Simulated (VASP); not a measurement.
# CaO, energy along a vibration (SMASS = -2): which settings are enough?

CaO, Fm-3m (no. 225), atoms displaced along the mode, 2 atoms in the cell. R2SCAN, energy along a line of displacements; PAW potentials Ca_pv, O (PBE set). VASP 6.6.1.

Wanted: harmonic frequency within 1 %.

Space group without the displacement: Fm-3m (no. 225); Mode: optical mode at Gamma along x.

POSCAR of the starting run:
```
CaO
1.0
    0.0000000000      2.4035556960      2.4035556960
    2.4035556960      0.0000000000      2.4035556960
    2.4035556960      2.4035556960      0.0000000000
Ca O
1 1
Direct
    0.0047480345     -0.0047480345     -0.0047480345
    0.4881060237      0.5118939763      0.5118939763

    0.0057060827   0.0000000000   0.0000000000
   -0.0142939173   0.0000000000   0.0000000000
```

The series start from k mesh: 6 × 6 × 6; Cutoff (eV): 520; Step along the mode (Å): 0.02; Extrapolation between steps (IWAVPR): 11. Each series keeps the choices made before it, and each single choice may use up half of a tolerance.

## k mesh

| k mesh | Harmonic frequency (THz) | Time (s) |
|---|---|---|
| 3 × 3 × 3 | 8.325 | 106 |
| 4 × 4 × 4 | 8.754 | 187 |
| 5 × 5 × 5 | 8.825 | 294 |
| 6 × 6 × 6 | 8.839 | 428 |
| 7 × 7 × 7 | 8.841 | 738 |
| 9 × 9 × 9 (reference) | 8.842 | 1454 |

## Cutoff (eV)

| Cutoff (eV) | Harmonic frequency (THz) | Time (s) |
|---|---|---|
| 280 | 8.536 | 109 |
| 340 | 8.753 | 121 |
| 400 | 8.728 | 136 |
| 460 | 8.732 | 131 |
| 520 | 8.825 | 294 |
| 600 (reference) | 8.835 | 252 |

## Question

The rows run from the loosest to the tightest. For each series: choose the loosest value from which every tighter one stays within half of the tolerance.

## Answer

- k mesh: 5 × 5 × 5
- Cutoff (eV): 520

Also changed on the way: Step along the mode (Å): 0.08.

## All choices together

| Input | Harmonic frequency (THz) | Time (s) |
|---|---|---|
| defaults on a coarse mesh (naive) | 8.631 | 33 |
| chosen settings | 8.8 | 301 |
| reference settings throughout | 8.837 | 1080 |

The tolerance is met.

## The input

INCAR:
```
ALGO     = Normal         # electronic algorithm
EDIFF    = 1E-7           # SCF threshold, eV
ENCUT    = 520            # plane-wave cutoff, eV
IBRION   = 0              # ionic algorithm
ISMEAR   = 0              # smearing method
ISYM     = 0            
IWAVPR   = 11           
KPAR     = 2            
LASPH    = True           # aspherical terms in the spheres
LCHARG   = False          # write CHGCAR
LMIXTAU  = True         
LREAL    = False          # projectors in reciprocal space
LWAVE    = False          # write WAVECAR
METAGGA  = R2SCAN         # meta-GGA
NELMIN   = 4            
NSW      = 9              # ionic steps
POTIM    = 1              # step
PREC     = Accurate       # precision mode
SIGMA    = 0.03           # smearing width, eV
SMASS    = -2            
```

KPOINTS:
```
Automatic mesh
0
Gamma
  5 5 5
  0 0 0
```

POSCAR:
```
CaO
1.0
    0.0000000000      2.4035556960      2.4035556960
    2.4035556960      0.0000000000      2.4035556960
    2.4035556960      2.4035556960      0.0000000000
Ca O
1 1
Direct
    0.0189921381     -0.0189921381     -0.0189921381
    0.4524240946      0.5475759054      0.5475759054

    0.0228243308   0.0000000000   0.0000000000
   -0.0571756692   0.0000000000   0.0000000000
```

Commands:
```
cat potpaw_PBE.64/Ca_pv/POTCAR potpaw_PBE.64/O/POTCAR > POTCAR
mpirun -np 2 vasp_std > vasp.out
```

The chosen input took VASP 6.6.1 301 s on 2 cores (Intel Xeon Platinum 8488C (Sapphire Rapids)), a shared host.

## An input that fails: POTIM multiplies the typed steps tenfold

It runs to its end, but against the unchanged starting input it is off by 3588 % in the harmonic frequency.

Changes against the starting input:
```
- POTIM = 1
+ POTIM = 10
```
